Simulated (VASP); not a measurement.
**Ca3SbP: single point with PBEsol**

The system is Ca3SbP.

```xyz
5
Lattice="5.3824 0.0000 0.0000 0.0000 5.3824 0.0000 0.0000 0.0000 5.3824" Properties=species:S:1:pos:R:3 pbc="T T T"
Ca    0.0000    2.6912    2.6912
Ca    2.6912    0.0000    2.6912
Ca    2.6912    2.6912    0.0000
Sb    0.0000    0.0000    0.0000
P     2.6912    2.6912    2.6912
```

The cell comes from a database or a generator and needn't be the stable form of this composition.

```yaml
Program: VASP 6.6.1
Task: single point
Functional: PBEsol
Potentials_or_basis: VASP PAW PBE potentials, release 64 (Ca_sv, Sb, P)
Cutoff: 520 eV
k_mesh: 4 × 4 × 4
Occupations: gaussian, width 0.1 eV
Spin: no spin polarisation
```

| Quantity | Value |
| --- | --- |
| Pressure | -1.3 GPa |
| Band gap on the k mesh | 0.59 eV, direct |

Levels at points of the mesh, in eV from the valence-band top:
```tsv
k point	band 16	band 17	band 18	band 19	band 20	band 21	band 22	band 23	band 24	band 25
(0.00, 0.00, 0.00)	-1.83	-1.83	0.00	0.00	0.00	0.59	0.62	0.62	1.00	1.00
(0.50, 0.00, 0.00)	-2.37	-1.72	-1.72	-0.98	-0.98	1.30	1.49	1.65	2.62	2.66
(0.50, 0.50, 0.00)	-3.40	-1.89	-1.28	-1.28	-0.92	1.73	1.73	1.76	2.03	2.69
(0.50, 0.50, 0.50)	-3.18	-3.18	-1.67	-1.67	-1.67	1.94	1.94	1.94	2.74	2.88
```

Wall time 44 s on 1 thread of Intel(R) Xeon(R) Platinum 8488C (Sapphire Rapids) (shared host), peak memory 0.25 GiB.

Caveat: the PAW data sets were made with another functional, which shifts forces and pressure a little; spin-orbit coupling is left out, which moves the levels of the heavy elements. As with any semilocal functional, this PBEsol gap is likely too small.
